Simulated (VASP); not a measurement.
## TiSb2: does spin-orbit coupling change the cell?

Aim: relax TiSb2 with and without spin-orbit coupling. The starting structure is a measured crystal structure from the Crystallography Open Database. The first relaxation on each setting starts from this cell expanded by 3 % in volume.

Main program and level: VASP 6.6.1; Kohn-Sham DFT with plane waves and PAW; PBEsol and PBEsol + spin-orbit coupling.

### 1. Starting point

It takes space group I4/mcm (No. 140, tetragonal). The conventional cell has a = 6.653 Å, b = 6.653 Å, c = 5.807 Å, α = 90.00°, β = 90.00°, γ = 90.00°. Sb has 1 Sb at 2.85 Å and 4 Ti at 2.92 Å nearest. Ti has 2 Ti at 2.90 Å and 8 Sb at 2.92 Å nearest. Farther neighbours are not listed.

Coordinates:

```cif
data_structure
_symmetry_space_group_name_H-M 'I4/mcm'
_symmetry_Int_Tables_number 140
_cell_length_a 6.6528
_cell_length_b 6.6528
_cell_length_c 5.8071
_cell_angle_alpha 90.000
_cell_angle_beta 90.000
_cell_angle_gamma 90.000
_cell_volume 257.02
loop_
_atom_site_label
_atom_site_type_symbol
_atom_site_symmetry_multiplicity
_atom_site_Wyckoff_symbol
_atom_site_fract_x
_atom_site_fract_y
_atom_site_fract_z
_atom_site_occupancy
Sb1 Sb 8 h 0.15159 0.34841 0.50000 1
Ti1 Ti 4 a 0.00000 0.00000 0.75000 1
```

### 2. Relaxation without spin-orbit coupling

This run starts from the cell of an earlier relaxation, which isn't shown; the restart sets up the plane waves anew.

Input file INCAR:

```
SYSTEM = TiSb2
PREC = Accurate
ENCUT = 450
EDIFF = 1E-06
NELM = 100
ISMEAR = 1
SIGMA = 0.15
LREAL = .FALSE.
ALGO = Normal
GGA = PS
NBANDS = 28
LASPH = .TRUE.
LORBIT = 11
LWAVE = .FALSE.
LCHARG = .FALSE.
KPAR = 8
IBRION = 2
NSW = 50
ISIF = 3
EDIFFG = -0.006
```

Input file POSCAR:

```
TiSb2
1.0
   -3.3245793985      3.3245793985      2.8459159514
    3.3245793985     -3.3245793985      2.8459159514
    3.3245793985      3.3245793985     -2.8459159514
Sb Ti
4 2
Direct
    0.8470877963      0.6529122037      0.5000000000
    0.3470877963      0.8470877963      0.1941755926
    0.1529122037      0.3470877963      0.5000000000
    0.6529122037      0.1529122037      0.8058244074
    0.7500000000      0.7500000000      0.0000000000
    0.2500000000      0.2500000000      0.0000000000
```

Input file KPOINTS:

```
Automatic mesh
0
Gamma
6 6 6
0 0 0
```

The projector-augmented-wave data sets are Sb and Ti_sv (PBE family, release 64).

Launch:

```bash
$ mpirun -np 8 vasp_std
```

Log:

```text
[banner, memory and clock lines left out]
running    8 mpi-ranks, on    1 nodes
 distrk:  each k-point on    1 cores,    8 groups
 distr:  one band on    1 cores,    1 groups

 POSCAR found type information on POSCAR SbTi
 POSCAR found :  2 types and       6 ions
|                                                                             |
|           W    W    AA    RRRRR   N    N  II  N    N   GGGG   !!!           |
|           W    W   A  A   R    R  NN   N  II  NN   N  G    G  !!!           |
|           W    W  A    A  R    R  N N  N  II  N N  N  G       !!!           |
|           W WW W  AAAAAA  RRRRR   N  N N  II  N  N N  G  GGG   !            |
|           WW  WW  A    A  R   R   N   NN  II  N   NN  G    G                |
|           W    W  A    A  R    R  N    N  II  N    N   GGGG   !!!           |
|                                                                             |
|     For optimal performance we recommend to set                             |
|       NCORE = 2 up to number-of-cores-per-socket                            |
|     NCORE specifies how many cores store one orbital (NPAR=cpu/NCORE).      |
|     This setting can greatly improve the performance of VASP for DFT.       |
|     The default, NCORE=1 might be grossly inefficient on modern             |
|     multi-core architectures or massively parallel machines. Do your        |
|     Unfortunately you need to use the default for GW and RPA                |
|     calculations (for HF NCORE is supported but not extensively tested      |
|     yet).                                                                   |
|                                                                             |

|                                                                             |
|               ----> ADVICE to this user running VASP <----                  |
|                                                                             |
|     You enforced a specific xc type in the INCAR file but a different       |
|     [... a line on the potential file left out ...]
|     I HOPE YOU KNOW WHAT YOU ARE DOING!                                     |
|                                                                             |

 LDA part: xc-table for (Slater+PW92), standard interpolation
 POSCAR, INCAR and KPOINTS ok, starting setup
 FFT: planning ... GRIDC
 FFT: planning ... GRID_SOFT
 FFT: planning ... GRID
 WAVECAR not read
 entering main loop
       N       E                     dE             d eps       ncg     rms          rms(c)
DAV:   1     0.408056224904E+03    0.40806E+03   -0.18075E+04  1688   0.137E+03
DAV:   2     0.121268119175E+02   -0.39593E+03   -0.38667E+03  1780   0.403E+02
DAV:   3    -0.354982430590E+02   -0.47625E+02   -0.46582E+02  2832   0.123E+02
DAV:   4    -0.399967156872E+02   -0.44985E+01   -0.44679E+01  2656   0.326E+01
DAV:   5    -0.402571140698E+02   -0.26040E+00   -0.26033E+00  2480   0.636E+00    0.147E+01
DAV:   6    -0.391190964453E+02    0.11380E+01   -0.35386E+01  2476   0.365E+01    0.819E+00
DAV:   7    -0.378624446167E+02    0.12567E+01   -0.12597E+01  2380   0.212E+01    0.495E+00
DAV:   8    -0.377235802421E+02    0.13886E+00   -0.11111E+00  2144   0.763E+00    0.773E-01
DAV:   9    -0.377225069288E+02    0.10733E-02   -0.61562E-02  2512   0.196E+00    0.479E-01
DAV:  10    -0.377223985246E+02    0.10840E-03   -0.68462E-03  2652   0.715E-01    0.775E-02
DAV:  11    -0.377223623440E+02    0.36181E-04   -0.92900E-04  2428   0.237E-01    0.563E-02
DAV:  12    -0.377223501362E+02    0.12208E-04   -0.13400E-04  2516   0.742E-02    0.567E-03
DAV:  13    -0.377223493342E+02    0.80200E-06   -0.41974E-06  1884   0.169E-02
   1 F= -.37722349E+02 E0= -.37723555E+02  d E =-.377223E+02
 curvature:   0.00 expect dE= 0.000E+00 dE for cont linesearch  0.000E+00
 trial: gam= 0.00000 g(F)=  0.172E-05 g(S)=  0.209E-04 ort = 0.000E+00 (trialstep = 0.100E+01)
 search vector abs. value=  0.226E-04
 bond charge predicted
       N       E                     dE             d eps       ncg     rms          rms(c)
DAV:   1    -0.377225305788E+02   -0.18044E-03   -0.44388E-03  2492   0.666E-01    0.115E-01
DAV:   2    -0.377224645001E+02    0.66079E-04   -0.27274E-03  2548   0.373E-01    0.556E-02
DAV:   3    -0.377223554384E+02    0.10906E-03   -0.73893E-04  2420   0.153E-01    0.250E-02
DAV:   4    -0.377223459995E+02    0.94389E-05   -0.58457E-05  2328   0.546E-02    0.559E-03
DAV:   5    -0.377223482919E+02   -0.22924E-05   -0.12504E-05  2312   0.156E-02    0.546E-03
DAV:   6    -0.377223493443E+02   -0.10524E-05   -0.72236E-07  1208   0.519E-03    0.302E-03
DAV:   7    -0.377223506004E+02   -0.12561E-05   -0.22335E-06  1884   0.550E-03    0.109E-03
DAV:   8    -0.377223507825E+02   -0.18210E-06   -0.20666E-07  1036   0.250E-03
   2 F= -.37722351E+02 E0= -.37723565E+02  d E =-.144834E-05
 trial-energy change:   -0.000001  1 .order   -0.000003   -0.000023    0.000017
 step:   0.5711(harm=  0.5711)  dis= 0.00006  next Energy=   -37.722356 (dE=-0.646E-05)
 reached required accuracy - stopping structural energy minimisation
```

It took 39 s on 8 MPI ranks of Intel Xeon 6975P-C (Granite Rapids), shared host; peak memory 2.5 GiB; 3.5 min of CPU time.

The logs omit lines about the potential files and the build; timing stands in the text.

From OUTCAR (step 2):

```text
ion  position               nearest neighbor table
   1  0.847  0.653  0.500-   3 2.88   6 2.90   5 2.90   5 2.90   6 2.90   3 3.38   3 3.38   4 3.50
                             2 3.50   4 3.50   2 3.50   4 3.57   2 3.57   2 3.57   4 3.57
   2  0.347  0.847  0.194-   4 2.88   5 2.90   6 2.90   6 2.90   5 2.90   4 3.38   4 3.38   1 3.50
                             3 3.50   3 3.50   1 3.50   1 3.57   3 3.57   1 3.57   3 3.57
   3  0.153  0.347  0.500-   1 2.88   5 2.90   6 2.90   6 2.90   5 2.90   1 3.38   1 3.38   4 3.50
                             2 3.50   4 3.50   2 3.50   4 3.57   2 3.57   4 3.57   2 3.57
   4  0.653  0.153  0.806-   2 2.88   6 2.90   5 2.90   5 2.90   6 2.90   2 3.38   2 3.38   1 3.50
                             3 3.50   3 3.50   1 3.50   1 3.57   3 3.57   1 3.57   3 3.57
   5  0.750  0.750  0.000-   6 2.85   6 2.85   2 2.90   4 2.90   4 2.90   2 2.90   1 2.90   1 2.90
                             3 2.90   3 2.90
   6  0.250  0.250  0.000-   5 2.85   5 2.85   2 2.90   4 2.90   4 2.90   2 2.90   3 2.90   1 2.90
                             1 2.90   3 2.90

  LATTYP: Found a body centered tetragonal cell.
 ALAT       =     6.6491587970
 C/A-ratio  =     0.8560228559

 Subroutine GETGRP returns: Found 16 space group operations
 (whereof  8 operations were pure point group operations)

The static configuration has the point symmetry C_4h.
 The point group associated with its full space group is D_4h.

 Found     30 irreducible k-points:

   k-points           NKPTS =     30   k-points in BZ     NKDIM =     30   number of bands    NBANDS=     28

   dimension x,y,z NGX =    40 NGY =   40 NGZ =   40
   dimension x,y,z NGXF=    80 NGYF=   80 NGZF=   80

   ENCUT  =  450.0 eV  33.07 Ry    5.75 a.u.   9.51  9.51  9.51*2*pi/ulx,y,z

   NELECT =      44.0000    total number of electrons

 k-points in reciprocal lattice and weights: Automatic mesh
   0.00000000  0.00000000  0.00000000       0.005
   0.16666667  0.00000000 -0.00000000       0.037
   0.33333333  0.00000000 -0.00000000       0.037
   0.50000000  0.00000000 -0.00000000       0.019
   0.16666667  0.16666667 -0.00000000       0.037
   0.33333333  0.16666667 -0.00000000       0.074
   0.50000000  0.16666667 -0.00000000       0.074
  -0.33333333  0.16666667  0.00000000       0.074
  -0.16666667  0.16666667  0.00000000       0.019
[...]
-0.33333333 -0.33333333  0.33333333       0.009
   0.50000000  0.50000000  0.50000000       0.005

 average (electrostatic) potential at core
       1 -82.5653       2 -82.5653       3 -82.5653       4 -82.5653       5 -70.7402
       6 -70.7402

 E-fermi :   9.9494

 k-point     1 :       0.0000    0.0000    0.0000
  band No.  band energies     occupation
    ...
     18       6.8231      2.00000
     19       6.8231      2.00000
     20       7.5098      2.00000
     21       8.1931      2.00000
     22       9.0083      2.00000
     23      10.3094     -0.00358
     24      10.7544     -0.00000
     25      11.3849     -0.00000
     26      11.3849     -0.00000
     27      11.8339     -0.00000
    ...

 k-point     2 :       0.1667    0.0000   -0.0000
  band No.  band energies     occupation
    ...
     18       7.1401      2.00000
     19       7.4271      2.00000
     20       7.8622      2.00000
     21       8.1412      2.00000
     22       9.0469      2.00000
     23      10.6828     -0.00000
     24      10.7330     -0.00000
     25      11.2382     -0.00000
     26      11.2891     -0.00000
     27      11.8372     -0.00000
    ...

 k-point     3 :       0.3333    0.0000   -0.0000
  band No.  band energies     occupation
    ...
     18       7.8332      2.00000
     19       8.2085      2.00000
     20       8.3900      2.00000
     21       9.1633      2.00000
     22       9.3017      2.00000
     23      10.4437     -0.00003
     24      10.7421     -0.00000
     25      11.0006     -0.00000
     26      11.0292     -0.00000
     27      11.8295     -0.00000
    ...

  Total        0.0302760      0.0302760      0.0205289      0.0000000      0.0000000      0.0000000
  in kB        0.3857911      0.3857911      0.2615893      0.0000000      0.0000000      0.0000000
  external PRESSURE =       0.3443905 kB  Pullay stress =       0.0000000 kB

  energy-cutoff  :      450.00
  volume of cell :      125.74
      direct lattice vectors                 reciprocal lattice vectors
    -3.323954777  3.323954777  2.845027035     0.000000000  0.150423226  0.175745254
     3.323954777 -3.323954777  2.845027035     0.150423226  0.000000000  0.175745254
     3.323954777  3.323954777 -2.845027035     0.150423226  0.150423226  0.000000000

 POSITION                                       TOTAL-FORCE (eV/Angst)
 -----------------------------------------------------------------------------------
      1.01665      2.30731      2.84503         0.000971     -0.000971     -0.000000
      2.30731     -1.01665      2.84503        -0.000971     -0.000971     -0.000000
      2.30731      1.01665      0.00000        -0.000971      0.000971     -0.000000
      1.01665      4.34060     -0.00000         0.000971      0.000971      0.000000
      3.32395      3.32395      1.42251         0.000000      0.000000     -0.000000
      3.32395      3.32395     -1.42251         0.000000      0.000000     -0.000000
 -----------------------------------------------------------------------------------
    total drift:                               -0.000000      0.000000      0.000000

  FREE ENERGIE OF THE ION-ELECTRON SYSTEM (eV)
  ---------------------------------------------------
  free  energy   TOTEN  =       -37.7223507825 eV

  energy  without entropy=      -37.7259927939  energy(sigma->0) =      -37.72356479

 reached required accuracy - stopping structural energy minimisation

 total charge
# of ion       s       p       d       tot
------------------------------------------
    1        1.155   1.258   0.049   2.463
    2        1.155   1.258   0.049   2.463
    3        1.155   1.258   0.049   2.463
    4        1.155   1.258   0.049   2.463
    5        2.162   6.106   2.026  10.294
    6        2.162   6.106   2.026  10.294
--------------------------------------------------
tot          8.945  17.245   4.249  30.439

[... 3 further parts left out ...]
```

The run shows no gap at this level; if that holds and bands cross the Fermi level widely, this k-mesh is coarse for it. The PAW data sets were made with PBE, which is usual practice but a small mismatch for other functionals. The run keeps the 16 symmetry operations of its start, so it cannot find a distortion of lower symmetry.

Without spin-orbit coupling the relaxed cell holds 20.956 Å³ an atom, with a = 6.648 Å and c = 5.690 Å.

### 3. Relaxation with spin-orbit coupling

Against step 2 the input has LNONCOLLINEAR = .TRUE., MAGMOM = 0 0 0 0 0 0 0 0 0 0 0 0 0 0 0 0 0 0, GGA_COMPAT = .FALSE. and LSORBIT = .TRUE. (also changed: NBANDS and LMAXMIX). This run starts from the cell of an earlier relaxation, which isn't shown; the restart sets up the plane waves anew.

Edit INCAR of step 2 so:

```diff
@@ -10,4 +10,9 @@
 GGA = PS
-NBANDS = 28
+LNONCOLLINEAR = .TRUE.
+MAGMOM = 0 0 0 0 0 0 0 0 0 0 0 0 0 0 0 0 0 0
+NBANDS = 56
+GGA_COMPAT = .FALSE.
 LASPH = .TRUE.
+LSORBIT = .TRUE.
+LMAXMIX = 4
 LORBIT = 11
```

Input file POSCAR:

```
TiSb2
1.0
   -3.3237350584      3.3237350584      2.8477635220
    3.3237350584     -3.3237350584      2.8477635220
    3.3237350584      3.3237350584     -2.8477635220
Sb Ti
4 2
Direct
    0.8470075255      0.6529924745      0.5000000000
    0.3470075255      0.8470075255      0.1940150509
    0.1529924745      0.3470075255      0.5000000000
    0.6529924745      0.1529924745      0.8059849491
    0.7500000000      0.7500000000      0.0000000000
    0.2500000000      0.2500000000      0.0000000000
```

KPOINTS is that of step 2.

Launch:

```bash
$ mpirun -np 8 vasp_ncl
```

Log:

```text
[banner, memory and clock lines left out]
running    8 mpi-ranks, on    1 nodes
[...]
[... a notice as in an earlier step ...]

 [... a notice as in an earlier step ...]

 LDA part: xc-table for (Slater+PW92), standard interpolation
 POSCAR, INCAR and KPOINTS ok, starting setup
[...]
entering main loop
       N       E                     dE             d eps       ncg     rms          rms(c)
DAV:   1     0.452982492543E+03    0.45298E+03   -0.17486E+04  3416   0.138E+03
DAV:   2     0.218279808081E+02   -0.43115E+03   -0.41853E+03  3584   0.425E+02
DAV:   3    -0.337096165133E+02   -0.55538E+02   -0.54367E+02  4936   0.138E+02
DAV:   4    -0.400501588688E+02   -0.63405E+01   -0.62861E+01  5192   0.398E+01
[...]
DAV:  12    -0.379736504131E+02    0.67721E-04   -0.34629E-04  4584   0.176E-01    0.301E-02
DAV:  13    -0.379736471511E+02    0.32620E-05   -0.33937E-05  4704   0.338E-02    0.516E-03
DAV:  14    -0.379736470017E+02    0.14944E-06   -0.16692E-06  3368   0.722E-03
   1 F= -.37973647E+02 E0= -.37974872E+02  d E =-.379736E+02  mag=    -0.0000     0.0000    -0.0000
[...]
reached required accuracy - stopping structural energy minimisation
```

The job ended after 84 s (8 MPI ranks; peak memory 5.1 GiB).

From OUTCAR (step 3):

```text
  Total        0.0087059      0.0087059      0.0065762      0.0000000     -0.0000000      0.0000000
  in kB        0.1108426      0.1108426      0.0837274      0.0000000     -0.0000000      0.0000000
  external PRESSURE =       0.1018042 kB  Pullay stress =       0.0000000 kB

 POSITION                                       TOTAL-FORCE (eV/Angst)
 -----------------------------------------------------------------------------------
      1.01701      2.30672      2.84776         0.001616     -0.001616     -0.000000
      2.30672     -1.01701      2.84776        -0.001616     -0.001616      0.000000
      2.30672      1.01701      0.00000        -0.001616      0.001616     -0.000000
      1.01701      4.34075     -0.00000         0.001616      0.001616     -0.000000
      0.00000      0.00000      4.27165         0.000000     -0.000000     -0.000000
      0.00000      0.00000      1.42388         0.000000     -0.000000     -0.000000
 -----------------------------------------------------------------------------------
    total drift:                               -0.000000      0.000000      0.000000

  FREE ENERGIE OF THE ION-ELECTRON SYSTEM (eV)
  ---------------------------------------------------
  free  energy   TOTEN  =       -37.9736470017 eV

  energy  without entropy=      -37.9773205075  energy(sigma->0) =      -37.97487150

 magnetization (x)
# of ion       s       p       d       tot
------------------------------------------
    1       -0.000   0.000   0.000   0.000
    2        0.000  -0.000  -0.000  -0.000
    3       -0.000   0.000   0.000   0.000
    4        0.000  -0.000  -0.000  -0.000
    5       -0.000   0.000  -0.000  -0.000
    6       -0.000   0.000  -0.000  -0.000
--------------------------------------------------
tot         -0.000   0.000  -0.000   0.000

 magnetization (y)
# of ion       s       p       d       tot
------------------------------------------
    1        0.000  -0.000   0.000  -0.000
    2       -0.000   0.000   0.000   0.000
    3        0.000  -0.000   0.000  -0.000
    4       -0.000   0.000   0.000   0.000
    5        0.000  -0.000   0.000  -0.000
    6        0.000   0.000   0.000   0.000
--------------------------------------------------
tot          0.000  -0.000   0.000  -0.000

 magnetization (z)
# of ion       s       p       d       tot
------------------------------------------
    1        0.000   0.000   0.000   0.000
    2        0.000   0.000   0.000   0.000
    3        0.000   0.000   0.000   0.000
    4        0.000   0.000   0.000   0.000
    5        0.000   0.000   0.000   0.000
    6        0.000   0.000   0.000   0.000
--------------------------------------------------
tot          0.000   0.000   0.000   0.000

[... 1 part as in an earlier step ...]

[... 3 further parts left out ...]
[key lines of the parts left out:]
E-fermi :   9.9328
```

With spin-orbit coupling the relaxed cell holds 20.973 Å³ an atom, with a = 6.647 Å and c = 5.696 Å.

### 4. All runs side by side

| run | volume (Å³/atom) | a (Å) | c (Å) | pressure left (GPa) | core minutes |
| --- | --- | --- | --- | --- | --- |
| without spin-orbit coupling | 20.956 | 6.6479 | 5.6901 | 0.034 | 20.1 |
| with spin-orbit coupling | 20.973 | 6.6475 | 5.6955 | 0.01 | 98.3 |

Core minutes are wall time times ranks, summed over the relaxations behind a row (those for a bulk modulus apart), on shared hosts.

### 5. Outcome

| Quantity | Value |
| --- | --- |
| volume without spin-orbit coupling | 20.956 Å³/atom |
| volume with spin-orbit coupling | 20.973 Å³/atom |

In words: The run with spin-orbit coupling gives a volume +0.08 % from the one without (a -0.01 % and c +0.10 %). The relaxations stop with 0.034 and 0.010 GPa left; at a bulk modulus of 50 GPa, to name a scale, that difference alone shifts the volume by 0.05 %. The k mesh isn't tested here. GGA_COMPAT also differs between the two, which alone can make a change this small. Further runs on this material are not shown.

[Lines on the potential files, build, host, timing and source positions are cut from VASP's logs without a mark.]

[Logs are printed without paths, hosts, clocks, repeated set-up lines and the standing remarks that a program may print on its own settings, such as how far it seeks lower states.]

[Hosts, paths, dates, database ids (printed as entryN), source tags and the programs' standing remarks are cut or masked in the printed files.]
